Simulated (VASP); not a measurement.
# SnI2 (P4_2/mnm) in VASP: further runs

SnI2 is run at these levels: PBEsol; tasks: single point.

All numbers are computed with VASP 6.6.1; they aren't measurements. Logs are shortened: lines on timing, memory, paths and dates and some standing lists are left out, and cuts for length are marked.

### 1 The cell of the first run

The structure is tetragonal, space group P4_2/mnm (No. 136). The conventional cell has a = 7.584 Å, b = 7.584 Å, c = 4.619 Å, α = 90.00°, β = 90.00°, γ = 90.00°. Within 4.2 Å of Sn (site symmetry mmm) lie 6 I at 3.17 to 3.18 Å. Within 4.2 Å of I (site symmetry m2m) lie 3 Sn at 3.17 to 3.18 Å.

### 2 Single point, PBEsol

The input, INCAR:

```
SYSTEM = SnI2
PREC     = Accurate       ! precision mode
ENCUT    = 500            ! plane-wave cutoff, eV
EDIFF    = 1E-6           ! SCF threshold, eV
ISMEAR   = 0              ! smearing method
SIGMA    = 0.01           ! smearing width, eV
LREAL    = .False.        ! projectors in reciprocal space
LASPH    = .True.         ! aspherical terms in the spheres
NELM     = 120            ! most SCF steps
ALGO     = Normal         ! electronic algorithm
ISIF     = 2              ! what is computed and relaxed
LWAVE    = .False.        ! write WAVECAR
LCHARG   = .False.        ! write CHGCAR
GGA      = PS             ! functional
NBANDS   = 37             ! bands
GGA_COMPAT= .False.
```

The input, KPOINTS:

```
Automatic mesh
0
Gamma
  4 4 4
  0 0 0
```

The input, POSCAR:

```
SnI2
1.0
    7.5838790000      0.0000000000      0.0000000000
    0.0000000000      7.5838790000      0.0000000000
    0.0000000000      0.0000000000      4.6194580000
Sn I
2 4
Direct
    0.0000000000      0.0000000000      0.0000000000
    0.5000000000      0.5000000000      0.5000000000
    0.2959750000      0.2959750000      0.0000000000
    0.7040250000      0.7040250000      0.0000000000
    0.7959750000      0.2040250000      0.5000000000
    0.2040250000      0.7959750000      0.5000000000
```

Potentials or basis: VASP PAW PBE potentials, release 64 (Sn_d, I).

The run is started by

```sh
$ cat potpaw_PBE.64/Sn_d/POTCAR potpaw_PBE.64/I/POTCAR > POTCAR
$ mpirun -np 1 vasp_std > vasp.out
```

OUTCAR:

```text
SYSTEM = SnI2
   PREC = Accurate
   ENCUT = 500
   EDIFF = 1E-6
   ISMEAR = 0
   LREAL = .False.
   LASPH = .True.
   NELM = 120
   ISIF = 2
   GGA = PS

 ion  position               nearest neighbor table
   1  0.000  0.000  0.000-   3 3.17   4 3.17   5 3.18   6 3.18   5 3.18   6 3.18
   2  0.500  0.500  0.500-   5 3.17   6 3.17   3 3.18   4 3.18   3 3.18   4 3.18
   3  0.296  0.296  0.000-   1 3.17   2 3.18   2 3.18
   4  0.704  0.704  0.000-   1 3.17   2 3.18   2 3.18
   5  0.796  0.204  0.500-   2 3.17   1 3.18   1 3.18
   6  0.204  0.796  0.500-   2 3.17   1 3.18   1 3.18

  LATTYP: Found a simple tetragonal cell.
 ALAT       =     7.5838790000
 C/A-ratio  =     0.6091154672

  Lattice vectors:

 A1 = (   7.5838790000,   0.0000000000,   0.0000000000)
 A2 = (   0.0000000000,   7.5838790000,   0.0000000000)
 A3 = (   0.0000000000,   0.0000000000,   4.6194580000)

Analysis of symmetry for initial positions (statically):
=====================================================================
 Subroutine PRICEL returns:
 Original cell was already a primitive cell.

 Routine SETGRP: Setting up the symmetry group for a
 simple tetragonal supercell.

 Subroutine GETGRP returns: Found 16 space group operations
 (whereof  8 operations were pure point group operations)
 out of a pool of 16 trial point group operations.

The static configuration has the point symmetry D_2h.
 The point group associated with its full space group is D_4h.

Analysis of symmetry for dynamics (positions and initial velocities):
=====================================================================
 Subroutine PRICEL returns:
 Original cell was already a primitive cell.

 Routine SETGRP: Setting up the symmetry group for a
 simple tetragonal supercell.

 Subroutine GETGRP returns: Found 16 space group operations
 (whereof  8 operations were pure point group operations)
 out of a pool of 16 trial point group operations.

The dynamic configuration has the point symmetry D_2h.
 The point group associated with its full space group is D_4h.

 Subroutine INISYM returns: Found 16 space group operations
 (whereof  8 operations are pure point group operations),
 and found     1 'primitive' translations

----------------------------------------------------------------------------------------

                                     Primitive cell

  volume of cell :     265.6891

  direct lattice vectors                    reciprocal lattice vectors
     7.583879000  0.000000000  0.000000000     0.131858644  0.000000000  0.000000000
     0.000000000  7.583879000  0.000000000     0.000000000  0.131858644  0.000000000
     0.000000000  0.000000000  4.619458000     0.000000000  0.000000000  0.216475613

  length of vectors
     7.583879000  7.583879000  4.619458000     0.131858644  0.131858644  0.216475613

  position of ions in fractional coordinates (direct lattice)
     0.000000000  0.000000000  0.000000000
     0.500000000  0.500000000  0.500000000
     0.295975000  0.295975000  0.000000000
     0.704025000  0.704025000  0.000000000
     0.795975000  0.204025000  0.500000000
     0.204025000  0.795975000  0.500000000

  ion indices of the primitive-cell ions
   primitive index   ion index
                 1           1
                 2           2
                 3           3
                 4           4
                 5           5
                 6           6

----------------------------------------------------------------------------------------

 KPOINTS: Automatic mesh

Automatic generation of k-mesh.
 Grid dimensions read from file:
 generate k-points for:    4    4    4

 Generating k-lattice:

  Cartesian coordinates                     Fractional coordinates (reciprocal lattice)
     0.032964661  0.000000000  0.000000000     0.250000000  0.000000000  0.000000000
     0.000000000  0.032964661  0.000000000     0.000000000  0.250000000  0.000000000
     0.000000000  0.000000000  0.054118903     0.000000000  0.000000000  0.250000000

  Length of vectors
     0.032964661  0.032964661  0.054118903

  Shift w.r.t. Gamma in fractional coordinates (k-lattice)
     0.000000000  0.000000000  0.000000000

 Subroutine IBZKPT returns following result:
 ===========================================

 Found     18 irreducible k-points:

 Following reciprocal coordinates:
            Coordinates               Weight
  0.000000  0.000000  0.000000      1.000000
  0.250000  0.000000  0.000000      4.000000
  0.500000  0.000000  0.000000      2.000000
  0.250000  0.250000  0.000000      4.000000
  0.500000  0.250000  0.000000      4.000000
  0.500000  0.500000  0.000000      1.000000
[... 10 lines left out ...]
  0.500000  0.250000  0.500000      4.000000
  0.500000  0.500000  0.500000      1.000000
   k-points           NKPTS =     18   k-points in BZ     NKDIM =     18   number of bands    NBANDS=     37
   number of dos      NEDOS =    301   number of ions     NIONS =      6
   total plane-waves  NPLWV = 112896
   dimension x,y,z NGX =    56 NGY =   56 NGZ =   36
   dimension x,y,z NGXF=   112 NGYF=  112 NGZF=   72
   ions per type =               2   4
   NGX,Y,Z   is equivalent  to a cutoff of  12.28, 12.28, 12.96 a.u.
   NGXF,Y,Z  is equivalent  to a cutoff of  24.55, 24.55, 25.91 a.u.
 SYSTEM =  SnI2
   PREC   = accura    normal or accurate (medium, high low for compatibility)
   ISTART =      0    job   : 0-new  1-cont  2-samecut
   ICHARG =      2    charge: 1-file 2-atom 10-const
   ISPIN  =      1    spin polarized calculation?
   LNONCOLLINEAR =      F non collinear calculations
   LSORBIT =      F    spin-orbit coupling
   LASPH  =      T    aspherical Exc in radial PAW
   ENCUT  =  500.0 eV  36.75 Ry    6.06 a.u.  13.83 13.83  8.42*2*pi/ulx,y,z
   NELM   =    120;   NELMIN=  2; NELMDL= -5     # of ELM steps
   EDIFF  = 0.1E-05   stopping-criterion for ELM
   LREAL  =      F    real-space projection
   EDIFFG = 0.1E-04   stopping-criterion for IOM
   NSW    =      0    number of steps for IOM
   IBRION =     -1    ionic relax: 0-MD 1-quasi-New 2-CG
   NFREE  =      0    steps in history (QN), initial steepest desc. (CG)
   ISIF   =      2    stress and relaxation
   ISYM   =      2    0-nonsym 1-usesym 2-fastsym
   POTIM  = 0.5000    time-step for ionic-motion
   TEBEG  =    0.0;   TEEND  =   0.0 temperature during run
   PSTRESS=    0.0 pullay stress
   NELECT =      56.0000    total number of electrons
   NUPDOWN=      -1.0000    fix difference up-down
   EMIN   =  10.00;   EMAX   =-10.00  energy-range for DOS
   EFERMI =   0.00;   METHOD = LEGACY
   ISMEAR =     0;   SIGMA  =   0.01  broadening in eV -4-tet -1-fermi 0-gaus
   EFERMI_NEDOS =   21; number of points for ismear=-14 and -15
   IALGO  =     38    algorithm
   IMIX   =      4    mixing-type and parameters
     AMIX     =   0.40;   BMIX     =  1.00
     AMIX_MAG =   1.60;   BMIX_MAG =  1.00
  volume/ion in A,a.u.               =      44.28       298.83
  Fermi-wavevector in a.u.,A,eV,Ry     =   0.974271  1.841104 12.914692  0.949203
  Thomas-Fermi vector in A             =   2.104717
   LORBIT       =      0    0 simple, 1 ext, 2 COOP (PROOUT), +10 PAW based schemes
   GGA     = PS    functional components
   LHFCALC =     F    Hartree Fock is set to
   AEXX    =    0.0000 exact exchange contribution
   IVDW    =     0    specifies the selected vdW correction
   LEPSILON=     F    determine dielectric tensor
   LRPA    =     F    only Hartree local field effects (RPA)
 non-spin polarized calculation
 Gauss-broadening in eV      SIGMA  =   0.01
  energy-cutoff  :      500.00
  volume of cell :      265.69
 maximum number of plane-waves:      6784
 NGX is ok and might be reduce to    56
   NGX = 27   NGY = 27   NGZ = 17

 number of electron      56.0000014 magnetization

 Free energy of the ion-electron system (eV)
  ---------------------------------------------------
  ext. energy  EPLUGINS =         0.00000000
  ---------------------------------------------------
  free energy    TOTEN  =       -18.16095303 eV

  energy without entropy =      -18.16095303  energy(sigma->0) =      -18.16095303

 E-fermi :   2.5761     XC(G=0):  -7.9093

 val. band max:        2.5100191248   @ k =   0.0000   0.0000   0.2500
 cond. band min:       3.5700395489   @ k =   0.5000   0.0000   0.5000
 fundamental gap:      1.0600204241
 Fermi energy:         2.5760678135

 k-point     1 :       0.0000    0.0000    0.0000
  band No.  band energies     occupation
      1     -18.8280      2.00000
      2     -18.8243      2.00000
      3     -18.8145      2.00000
      4     -18.8145      2.00000
      5     -18.8118      2.00000
      6     -18.8115      2.00000
[... 29 lines left out ...]
     36       7.7429      0.00000
     37       8.9347      0.00000

 k-point     2 :       0.2500    0.0000    0.0000
  band No.  band energies     occupation
      1     -18.8275      2.00000
      2     -18.8248      2.00000
      3     -18.8145      2.00000
      4     -18.8145      2.00000
      5     -18.8118      2.00000
      6     -18.8116      2.00000
[... 29 lines left out ...]
     36       7.9579      0.00000
     37       8.6065      0.00000

 k-point     3 :       0.5000    0.0000    0.0000
  band No.  band energies     occupation
      1     -18.8261      2.00000
      2     -18.8261      2.00000
      3     -18.8145      2.00000
      4     -18.8145      2.00000
      5     -18.8117      2.00000
      6     -18.8117      2.00000
[... 29 lines left out ...]
     36       7.9551      0.00000
     37       8.6881      0.00000

 k-point     4 :       0.2500    0.2500    0.0000
  band No.  band energies     occupation
      1     -18.8271      2.00000
      2     -18.8252      2.00000
      3     -18.8145      2.00000
      4     -18.8145      2.00000
      5     -18.8118      2.00000
      6     -18.8116      2.00000
[... 29 lines left out ...]
     36       8.0730      0.00000
     37       8.4599      0.00000
[... 443 lines left out ...]
      1     -18.8242      2.00000
      2     -18.8235      2.00000
      3     -18.8202      2.00000
      4     -18.8196      2.00000
      5     -18.8115      2.00000
      6     -18.8115      2.00000
[... 29 lines left out ...]
     36       8.0726      0.00000
     37       8.4500      0.00000

 k-point    17 :       0.5000    0.2500    0.5000
  band No.  band energies     occupation
      1     -18.8239      2.00000
      2     -18.8239      2.00000
      3     -18.8199      2.00000
      4     -18.8199      2.00000
      5     -18.8115      2.00000
      6     -18.8115      2.00000
[... 29 lines left out ...]
     36       7.8789      0.00000
     37       8.5390      0.00000

 k-point    18 :       0.5000    0.5000    0.5000
  band No.  band energies     occupation
      1     -18.8235      2.00000
      2     -18.8235      2.00000
      3     -18.8202      2.00000
      4     -18.8202      2.00000
      5     -18.8115      2.00000
      6     -18.8115      2.00000
[... 29 lines left out ...]
     36       8.1076      0.00000
     37       8.1499      0.00000

------------------------ aborting loop because EDIFF is reached ----------------------------------------

  FORCE on cell =-STRESS in cart. coord.  units (eV):
  Direction    XX          YY          ZZ          XY          YZ          ZX
  --------------------------------------------------------------------------------------
  -------------------------------------------------------------------------------------
  Total       -1.5108621     -1.5108621     -1.6815093      0.0000000      0.0000000      0.0000000
  in kB       -9.1109066     -9.1109066    -10.1399551      0.0000000      0.0000000      0.0000000
  external PRESSURE =      -9.4539228 kB  Pullay stress =       0.0000000 kB

 VOLUME and BASIS-vectors are now :
 -----------------------------------------------------------------------------
  energy-cutoff  :      500.00
  volume of cell :      265.69
      direct lattice vectors                 reciprocal lattice vectors
     7.583879000  0.000000000  0.000000000     0.131858644  0.000000000  0.000000000
     0.000000000  7.583879000  0.000000000     0.000000000  0.131858644  0.000000000
     0.000000000  0.000000000  4.619458000     0.000000000  0.000000000  0.216475613

 POSITION                                       TOTAL-FORCE (eV/Angst)
 -----------------------------------------------------------------------------------
      0.00000      0.00000      0.00000        -0.000000      0.000000      0.000000
      3.79194      3.79194      2.30973        -0.000000      0.000000      0.000000
      2.24464      2.24464      0.00000         0.049469      0.049469     -0.000000
      5.33924      5.33924      0.00000        -0.049469     -0.049469      0.000000
      6.03658      1.54730      2.30973         0.049469     -0.049469      0.000000
      1.54730      6.03658      2.30973        -0.049469      0.049469     -0.000000
 -----------------------------------------------------------------------------------
    total drift:                               -0.000000      0.000000      0.000000

  FREE ENERGIE OF THE ION-ELECTRON SYSTEM (eV)
  ---------------------------------------------------
  free  energy   TOTEN  =       -18.1609530274 eV

  energy  without entropy=      -18.1609530274  energy(sigma->0) =      -18.16095303
```

Wall time 1.7 min (1 thread of Intel Xeon 8481C, shared host); peak memory 0.4 GiB.

Results:

* Free energy: -18.1610 eV
* Pressure: -0.9 GPa
* Largest force: 0.070 eV/Å
* Band gap on the k mesh: 1.06 eV (least direct gap 1.50 eV)

Forces in eV/Å, atoms in the order of the input:
```
Sn   0.000  0.000  0.000
Sn   0.000  0.000  0.000
I    0.049  0.049  0.000
I   -0.049 -0.049  0.000
I    0.049 -0.049  0.000
I   -0.049  0.049  0.000
```

Levels at points of the mesh, in eV from the valence-band top:
```
           k point  band 24  band 25  band 26  band 27  band 28  band 29  band 30  band 31  band 32  band 33
(0.00, 0.00, 0.00)    -1.58    -1.20    -1.20    -0.79    -0.18     1.32     1.32     1.91     3.63     3.63
(0.50, 0.00, 0.00)    -1.48    -1.36    -1.36    -1.00    -1.00     2.06     2.06     2.67     2.67     2.73
(0.50, 0.50, 0.00)    -1.61    -1.56    -1.56    -0.90    -0.90     2.02     2.02     2.82     2.82     3.26
(0.00, 0.00, 0.50)    -1.69    -1.62    -1.62    -0.83    -0.83     3.02     3.02     3.29     3.29     3.46
(0.50, 0.00, 0.50)    -1.52    -1.42    -1.42    -0.58    -0.58     1.06     1.06     3.31     3.31     5.02
(0.50, 0.50, 0.50)    -1.39    -1.38    -1.38    -1.24    -1.24     2.85     2.85     2.90     2.90     3.55
```

Caveat: the PAW data sets were made with another functional, which shifts forces and pressure a little; spin-orbit coupling is left out, which moves the levels of the heavy elements. A k mesh can miss the band edges.

### 3 Single point, PBEsol

The input, INCAR:

```
PREC = Accurate
ENCUT = 500
EDIFF = 1E-6
ISMEAR = 0
SIGMA = 0.01
LREAL = F
LASPH = T
NELM = 120
ALGO = Normal
ISIF = 2
LWAVE = F
LCHARG = F
GGA = PS
NBANDS = 37
GGA_COMPAT = F
```

The input, KPOINTS:

```
regular mesh
0
Gamma
  4 4 4
```

POSCAR is that of step 2.

Potentials or basis: VASP PAW PBE potentials, release 64 (Sn_d, I).

The run is started by

```sh
$ cat potpaw_PBE.64/Sn_d/POTCAR potpaw_PBE.64/I/POTCAR > POTCAR
$ mpirun -np 1 vasp_std > vasp.out
```

Run time: 1.7 min. Hardware: 1 thread of Intel Xeon 8481C, shared host; peak memory 0.4 GiB.

The run converged. Its results:

```yaml
Free_energy: -18.1610 eV
Pressure: -0.9 GPa
Largest_force: 0.070 eV/Å
Band_gap_on_the_k_mesh: 1.06 eV (least direct gap 1.50 eV)
```

Forces on the atoms (eV/Å):
```
Sn   0.000  0.000  0.000
Sn   0.000  0.000  0.000
I    0.049  0.049  0.000
I   -0.049 -0.049  0.000
I    0.049 -0.049  0.000
I   -0.049  0.049  0.000
```

Stress tensor (GPa, compression positive):
```
-0.91  0.00  0.00
 0.00 -0.91  0.00
 0.00  0.00 -1.01
```

Levels at points of the mesh, in eV from the valence-band top:
```tsv
k point	band 25	band 26	band 27	band 28	band 29	band 30	band 31	band 32
(0.00, 0.00, 0.00)	-1.20	-1.20	-0.79	-0.18	1.32	1.32	1.91	3.63
(0.50, 0.00, 0.00)	-1.36	-1.36	-1.00	-1.00	2.06	2.06	2.67	2.67
(0.50, 0.50, 0.00)	-1.56	-1.56	-0.90	-0.90	2.02	2.02	2.82	2.82
(0.00, 0.00, 0.50)	-1.62	-1.62	-0.83	-0.83	3.02	3.02	3.29	3.29
(0.50, 0.00, 0.50)	-1.42	-1.42	-0.58	-0.58	1.06	1.06	3.31	3.31
(0.50, 0.50, 0.50)	-1.38	-1.38	-1.24	-1.24	2.85	2.85	2.90	2.90
```

Caveat: the PAW data sets were made with another functional, which shifts forces and pressure a little; spin-orbit coupling is left out, which moves the levels of the heavy elements.
